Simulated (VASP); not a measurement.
# Zn3Sn (I4/mmm) in VASP: single point with PBEsol

Aim: the single point of Zn3Sn with PBEsol.

All numbers are computed with VASP 6.6.1; they aren't measurements. Logs are shortened: lines on timing, memory, paths and dates and some standing lists are left out, and cuts for length are marked.

## 1. The cell of the first run

Symmetry: I4/mmm, No. 139, tetragonal system. The conventional cell has a = 4.145 Å, b = 4.145 Å, c = 8.731 Å, α = 90.00°, β = 90.00°, γ = 90.00°. Zn (site symmetry -4m2) has 8 Zn at 2.93 to 3.01 Å and 4 Sn at 3.01 Å within 3.9 Å. Within 3.9 Å of Zn (site symmetry 4/mmm) lie 4 Sn at 2.93 Å and 8 Zn at 3.01 Å. Sn (site symmetry 4/mmm) has 12 Zn at 2.93 to 3.01 Å within 3.9 Å.

## 2. Single point, PBEsol

File INCAR:

```
ALGO     = Normal         # electronic algorithm
EDIFF    = 1E-6           # SCF threshold, eV
ENCUT    = 520            # plane-wave cutoff, eV
GGA      = PS             # functional
ISIF     = 2              # what is computed and relaxed
ISMEAR   = 0              # smearing method
LASPH    = True           # aspherical terms in the spheres
LCHARG   = True           # write CHGCAR
LELF     = True           # ELF
LREAL    = False          # projectors in reciprocal space
LVHAR    = True         
LWAVE    = False          # write WAVECAR
NBANDS   = 33             # bands
NELM     = 80             # most SCF steps
PREC     = Accurate       # precision mode
SIGMA    = 0.1            # smearing width, eV
```

File KPOINTS:

```
k-points
0
Gamma
  8 8 8
```

File POSCAR:

```
Zn3Sn
1.0
   -2.0723730000      2.0723730000      4.3653110000
    2.0723730000     -2.0723730000      4.3653110000
    2.0723730000      2.0723730000     -4.3653110000
Zn Sn
3 1
Direct
    0.7500000000      0.2500000000      0.5000000000
    0.2500000000      0.7500000000      0.5000000000
    0.5000000000      0.5000000000      0.0000000000
    0.0000000000      0.0000000000      0.0000000000
```

Potentials or basis: VASP PAW PBE potentials, release 64 (Zn, Sn_d).

Command:

```sh
$ cat potpaw_PBE.64/Zn/POTCAR potpaw_PBE.64/Sn_d/POTCAR > POTCAR
$ mpirun -np 1 vasp_std > vasp.out
```

OUTCAR:

```text
EDIFF = 1E-6
   ENCUT = 520
   GGA = PS
   ISIF = 2
   ISMEAR = 0
   LASPH = True
   LREAL = False
   NELM = 80
   PREC = Accurate

 ion  position               nearest neighbor table
   1  0.750  0.250  0.500-   2 2.93   2 2.93   2 2.93   2 2.93   4 3.01   3 3.01   4 3.01   4 3.01
                             3 3.01   3 3.01   4 3.01   3 3.01
   2  0.250  0.750  0.500-   1 2.93   1 2.93   1 2.93   1 2.93   4 3.01   3 3.01   4 3.01   3 3.01
                             4 3.01   4 3.01   3 3.01   3 3.01
   3  0.500  0.500  0.000-   4 2.93   4 2.93   4 2.93   4 2.93   2 3.01   1 3.01   2 3.01   1 3.01
                             2 3.01   2 3.01   1 3.01   1 3.01
   4  0.000  0.000  0.000-   3 2.93   3 2.93   3 2.93   3 2.93   2 3.01   1 3.01   2 3.01   2 3.01
                             1 3.01   1 3.01   2 3.01   1 3.01

  LATTYP: Found a body centered tetragonal cell.
 ALAT       =     4.1447460000
 C/A-ratio  =     2.1064311299

  Lattice vectors:

 A1 = (  -2.0723730000,   2.0723730000,   4.3653110000)
 A2 = (   2.0723730000,  -2.0723730000,   4.3653110000)
 A3 = (   2.0723730000,   2.0723730000,  -4.3653110000)

Analysis of symmetry for initial positions (statically):
=====================================================================
 Subroutine PRICEL returns:
 Original cell was already a primitive cell.

 Routine SETGRP: Setting up the symmetry group for a
 body centered tetragonal supercell.

 Subroutine GETGRP returns: Found 16 space group operations
 (whereof 16 operations were pure point group operations)
 out of a pool of 16 trial point group operations.

The static configuration has the point symmetry D_4h.

Analysis of symmetry for dynamics (positions and initial velocities):
=====================================================================
 Subroutine PRICEL returns:
 Original cell was already a primitive cell.

 Routine SETGRP: Setting up the symmetry group for a
 body centered tetragonal supercell.

 Subroutine GETGRP returns: Found 16 space group operations
 (whereof 16 operations were pure point group operations)
 out of a pool of 16 trial point group operations.

The dynamic configuration has the point symmetry D_4h.

 Subroutine INISYM returns: Found 16 space group operations
 (whereof 16 operations are pure point group operations),
 and found     1 'primitive' translations

----------------------------------------------------------------------------------------

                                     Primitive cell

  volume of cell :      74.9913

  direct lattice vectors                    reciprocal lattice vectors
    -2.072373000  2.072373000  4.365311000     0.000000000  0.241269308  0.114539376
     2.072373000 -2.072373000  4.365311000     0.241269308  0.000000000  0.114539376
     2.072373000  2.072373000 -4.365311000     0.241269308  0.241269308  0.000000000

  length of vectors
     5.257889294  5.257889294  5.257889294     0.267077045  0.267077045  0.341206328

  position of ions in fractional coordinates (direct lattice)
     0.750000000  0.250000000  0.500000000
     0.250000000  0.750000000  0.500000000
     0.500000000  0.500000000  0.000000000
     0.000000000  0.000000000  0.000000000

  ion indices of the primitive-cell ions
   primitive index   ion index
                 1           1
                 2           2
                 3           3
                 4           4

----------------------------------------------------------------------------------------

 KPOINTS: k-points

Automatic generation of k-mesh.
 Grid dimensions read from file:
 generate k-points for:    8    8    8

 Generating k-lattice:

  Cartesian coordinates                     Fractional coordinates (reciprocal lattice)
     0.000000000  0.030158664  0.014317422     0.125000000  0.000000000 -0.000000000
     0.030158664  0.000000000  0.014317422     0.000000000  0.125000000 -0.000000000
     0.030158664  0.030158664  0.000000000     0.000000000  0.000000000  0.125000000

  Length of vectors
     0.033384631  0.033384631  0.042650791

  Shift w.r.t. Gamma in fractional coordinates (k-lattice)
     0.000000000  0.000000000  0.000000000

 Subroutine IBZKPT returns following result:
 ===========================================

 Found     59 irreducible k-points:

 Following reciprocal coordinates:
            Coordinates               Weight
  0.000000  0.000000  0.000000      1.000000
  0.125000 -0.000000  0.000000      8.000000
  0.250000 -0.000000  0.000000      8.000000
  0.375000 -0.000000  0.000000      8.000000
  0.500000 -0.000000  0.000000      4.000000
  0.125000  0.125000  0.000000      8.000000
[... 16 lines left out ...]
  0.250000  0.125000  0.125000     16.000000
  0.375000  0.125000  0.125000      8.000000
 [... further k-points ...]
   k-points           NKPTS =     59   k-points in BZ     NKDIM =     59   number of bands    NBANDS=     33
   number of dos      NEDOS =    301   number of ions     NIONS =      4
   total plane-waves  NPLWV =  64000
   dimension x,y,z NGX =    40 NGY =   40 NGZ =   40
   dimension x,y,z NGXF=    80 NGYF=   80 NGZF=   80
   ions per type =               3   1
   NGX,Y,Z   is equivalent  to a cutoff of  12.65, 12.65, 12.65 a.u.
   NGXF,Y,Z  is equivalent  to a cutoff of  25.29, 25.29, 25.29 a.u.
 SYSTEM =  unknown system
   PREC   = accura    normal or accurate (medium, high low for compatibility)
   ISTART =      0    job   : 0-new  1-cont  2-samecut
   ICHARG =      2    charge: 1-file 2-atom 10-const
   ISPIN  =      1    spin polarized calculation?
   LNONCOLLINEAR =      F non collinear calculations
   LSORBIT =      F    spin-orbit coupling
   LASPH  =      T    aspherical Exc in radial PAW
   ENCUT  =  520.0 eV  38.22 Ry    6.18 a.u.   9.78  9.78  9.78*2*pi/ulx,y,z
   NELM   =     80;   NELMIN=  2; NELMDL= -5     # of ELM steps
   EDIFF  = 0.1E-05   stopping-criterion for ELM
   LREAL  =      F    real-space projection
   EDIFFG = 0.1E-04   stopping-criterion for IOM
   NSW    =      0    number of steps for IOM
   IBRION =     -1    ionic relax: 0-MD 1-quasi-New 2-CG
   NFREE  =      0    steps in history (QN), initial steepest desc. (CG)
   ISIF   =      2    stress and relaxation
   ISYM   =      2    0-nonsym 1-usesym 2-fastsym
   POTIM  = 0.5000    time-step for ionic-motion
   TEBEG  =    0.0;   TEEND  =   0.0 temperature during run
   PSTRESS=    0.0 pullay stress
   NELECT =      50.0000    total number of electrons
   NUPDOWN=      -1.0000    fix difference up-down
   EMIN   =  10.00;   EMAX   =-10.00  energy-range for DOS
   EFERMI =   0.00;   METHOD = LEGACY
   ISMEAR =     0;   SIGMA  =   0.10  broadening in eV -4-tet -1-fermi 0-gaus
   EFERMI_NEDOS =   21; number of points for ismear=-14 and -15
   IALGO  =     38    algorithm
   IMIX   =      4    mixing-type and parameters
     AMIX     =   0.40;   BMIX     =  1.00
     AMIX_MAG =   1.60;   BMIX_MAG =  1.00
  volume/ion in A,a.u.               =      18.75       126.52
  Fermi-wavevector in a.u.,A,eV,Ry     =   1.430192  2.702672 27.830044  2.045451
  Thomas-Fermi vector in A             =   2.550064
   LORBIT       =      0    0 simple, 1 ext, 2 COOP (PROOUT), +10 PAW based schemes
   GGA     = PS    functional components
   LHFCALC =     F    Hartree Fock is set to
   AEXX    =    0.0000 exact exchange contribution
   IVDW    =     0    specifies the selected vdW correction
   LEPSILON=     F    determine dielectric tensor
   LRPA    =     F    only Hartree local field effects (RPA)
 non-spin polarized calculation
 Gauss-broadening in eV      SIGMA  =   0.10
  energy-cutoff  :      520.00
  volume of cell :       74.99
 maximum number of plane-waves:      2033
   NGX = 19   NGY = 19   NGZ = 19

 number of electron      50.0000025 magnetization

 Free energy of the ion-electron system (eV)
  ---------------------------------------------------
  ext. energy  EPLUGINS =         0.00000000
  ---------------------------------------------------
  free energy    TOTEN  =        -8.40314266 eV

  energy without entropy =       -8.39030579  energy(sigma->0) =       -8.39672423

 E-fermi :   4.5816     XC(G=0): -11.1217

 val. band max:        4.5755476878   @ k =   0.3750   0.2500   0.1250
 cond. band min:       4.5833314506   @ k =  -0.2500   0.1250  -0.0000
 fundamental gap:      0.0077837627
 Fermi energy:         4.5816254510

 k-point     1 :       0.0000    0.0000    0.0000
  band No.  band energies     occupation
      1     -16.8444      2.00000
      2     -16.8429      2.00000
      3     -16.8353      2.00000
      4     -16.8353      2.00000
      5     -16.8336      2.00000
      6      -6.0920      2.00000
[... 25 lines left out ...]
     32      11.2743      0.00000
     33      11.2743      0.00000

 k-point     2 :       0.1250   -0.0000    0.0000
  band No.  band energies     occupation
      1     -16.8438      2.00000
      2     -16.8398      2.00000
      3     -16.8363      2.00000
      4     -16.8351      2.00000
      5     -16.8342      2.00000
      6      -5.9277      2.00000
[... 25 lines left out ...]
     32      10.3606      0.00000
     33      10.5472      0.00000

 k-point     3 :       0.2500   -0.0000    0.0000
  band No.  band energies     occupation
      1     -16.8431      2.00000
      2     -16.8389      2.00000
      3     -16.8357      2.00000
      4     -16.8346      2.00000
      5     -16.8316      2.00000
      6      -5.4483      2.00000
[... 25 lines left out ...]
     32      10.2993      0.00000
     33      11.8244      0.00000

 k-point     4 :       0.3750   -0.0000    0.0000
  band No.  band energies     occupation
      1     -16.8427      2.00000
      2     -16.8412      2.00000
      3     -16.8372      2.00000
      4     -16.8341      2.00000
      5     -16.8233      2.00000
      6      -4.7288      2.00000
[... 25 lines left out ...]
     32      11.8552      0.00000
     33      12.6669      0.00000

 k-point     5 :       0.5000   -0.0000    0.0000
  band No.  band energies     occupation
      1     -16.8431      2.00000
      2     -16.8416      2.00000
      3     -16.8379      2.00000
      4     -16.8339      2.00000
      5     -16.8199      2.00000
      6      -4.2061      2.00000
[... 604 lines left out ...]
 k-point    22 :       0.1250    0.1250    0.1250
  band No.  band energies     occupation
      1     -16.8399      2.00000
      2     -16.8393      2.00000
      3     -16.8379      2.00000
      4     -16.8365      2.00000
      5     -16.8256      2.00000
      6      -4.9630      2.00000
[... 25 lines left out ...]
     32      12.2714      0.00000
     33      12.5047      0.00000

 k-point    23 :       0.2500    0.1250    0.1250
  band No.  band energies     occupation
      1     -16.8425      2.00000
      2     -16.8413      2.00000
      3     -16.8380      2.00000
      4     -16.8351      2.00000
      5     -16.8187      2.00000
      6      -4.3745      2.00000
[... 25 lines left out ...]
     32      12.5591      0.00000
     33      13.0889      0.00000

 k-point    24 :       0.3750    0.1250    0.1250
  band No.  band energies     occupation
      1     -16.8436      2.00000
      2     -16.8423      2.00000
      3     -16.8379      2.00000
      4     -16.8347      2.00000
      5     -16.8156      2.00000
      6      -4.0637      2.00000
[... 25 lines left out ...]
     32      11.9886      0.00000
     33      13.9490      0.00000

 [... further k-points ...]
[... 5 lines left out ...]
  --------------------------------------------------------------------------------------
  -------------------------------------------------------------------------------------
  Total       -1.9792405     -1.9792405     -1.8226643      0.0000000      0.0000000      0.0000000
  in kB      -42.2861469    -42.2861469    -38.9409229      0.0000000      0.0000000      0.0000000
  external PRESSURE =     -41.1710722 kB  Pullay stress =       0.0000000 kB

 VOLUME and BASIS-vectors are now :
 -----------------------------------------------------------------------------
  energy-cutoff  :      520.00
  volume of cell :       74.99
      direct lattice vectors                 reciprocal lattice vectors
    -2.072373000  2.072373000  4.365311000     0.000000000  0.241269308  0.114539376
     2.072373000 -2.072373000  4.365311000     0.241269308  0.000000000  0.114539376
     2.072373000  2.072373000 -4.365311000     0.241269308  0.241269308  0.000000000

 POSITION                                       TOTAL-FORCE (eV/Angst)
 -----------------------------------------------------------------------------------
      0.00000      2.07237      2.18266        -0.000000     -0.000000     -0.000000
      2.07237      0.00000      2.18266         0.000000      0.000000      0.000000
      0.00000      0.00000      4.36531         0.000000      0.000000      0.000000
      0.00000      0.00000      0.00000         0.000000      0.000000      0.000000
 -----------------------------------------------------------------------------------
    total drift:                               -0.000000     -0.000000      0.000000

  FREE ENERGIE OF THE ION-ELECTRON SYSTEM (eV)
  ---------------------------------------------------
  free  energy   TOTEN  =        -8.4031426644 eV

  energy  without entropy=       -8.3903057947  energy(sigma->0) =       -8.39672423
```

Wall time 4 min (1 thread of Intel Xeon 6975P-C, shared host); peak memory 0.31 GiB.

What came out:

| Quantity | Value |
| --- | --- |
| Free energy | -8.4031 eV |
| Pressure | -4.1 GPa |
| Band gap on the k mesh | zero (bands 25 and 26 overlap by 4.24 eV) |

Caveat: the cell stands under tension; the PAW data sets were made with another functional, which shifts forces and pressure a little; spin-orbit coupling is left out, which moves the levels of the heavy elements.
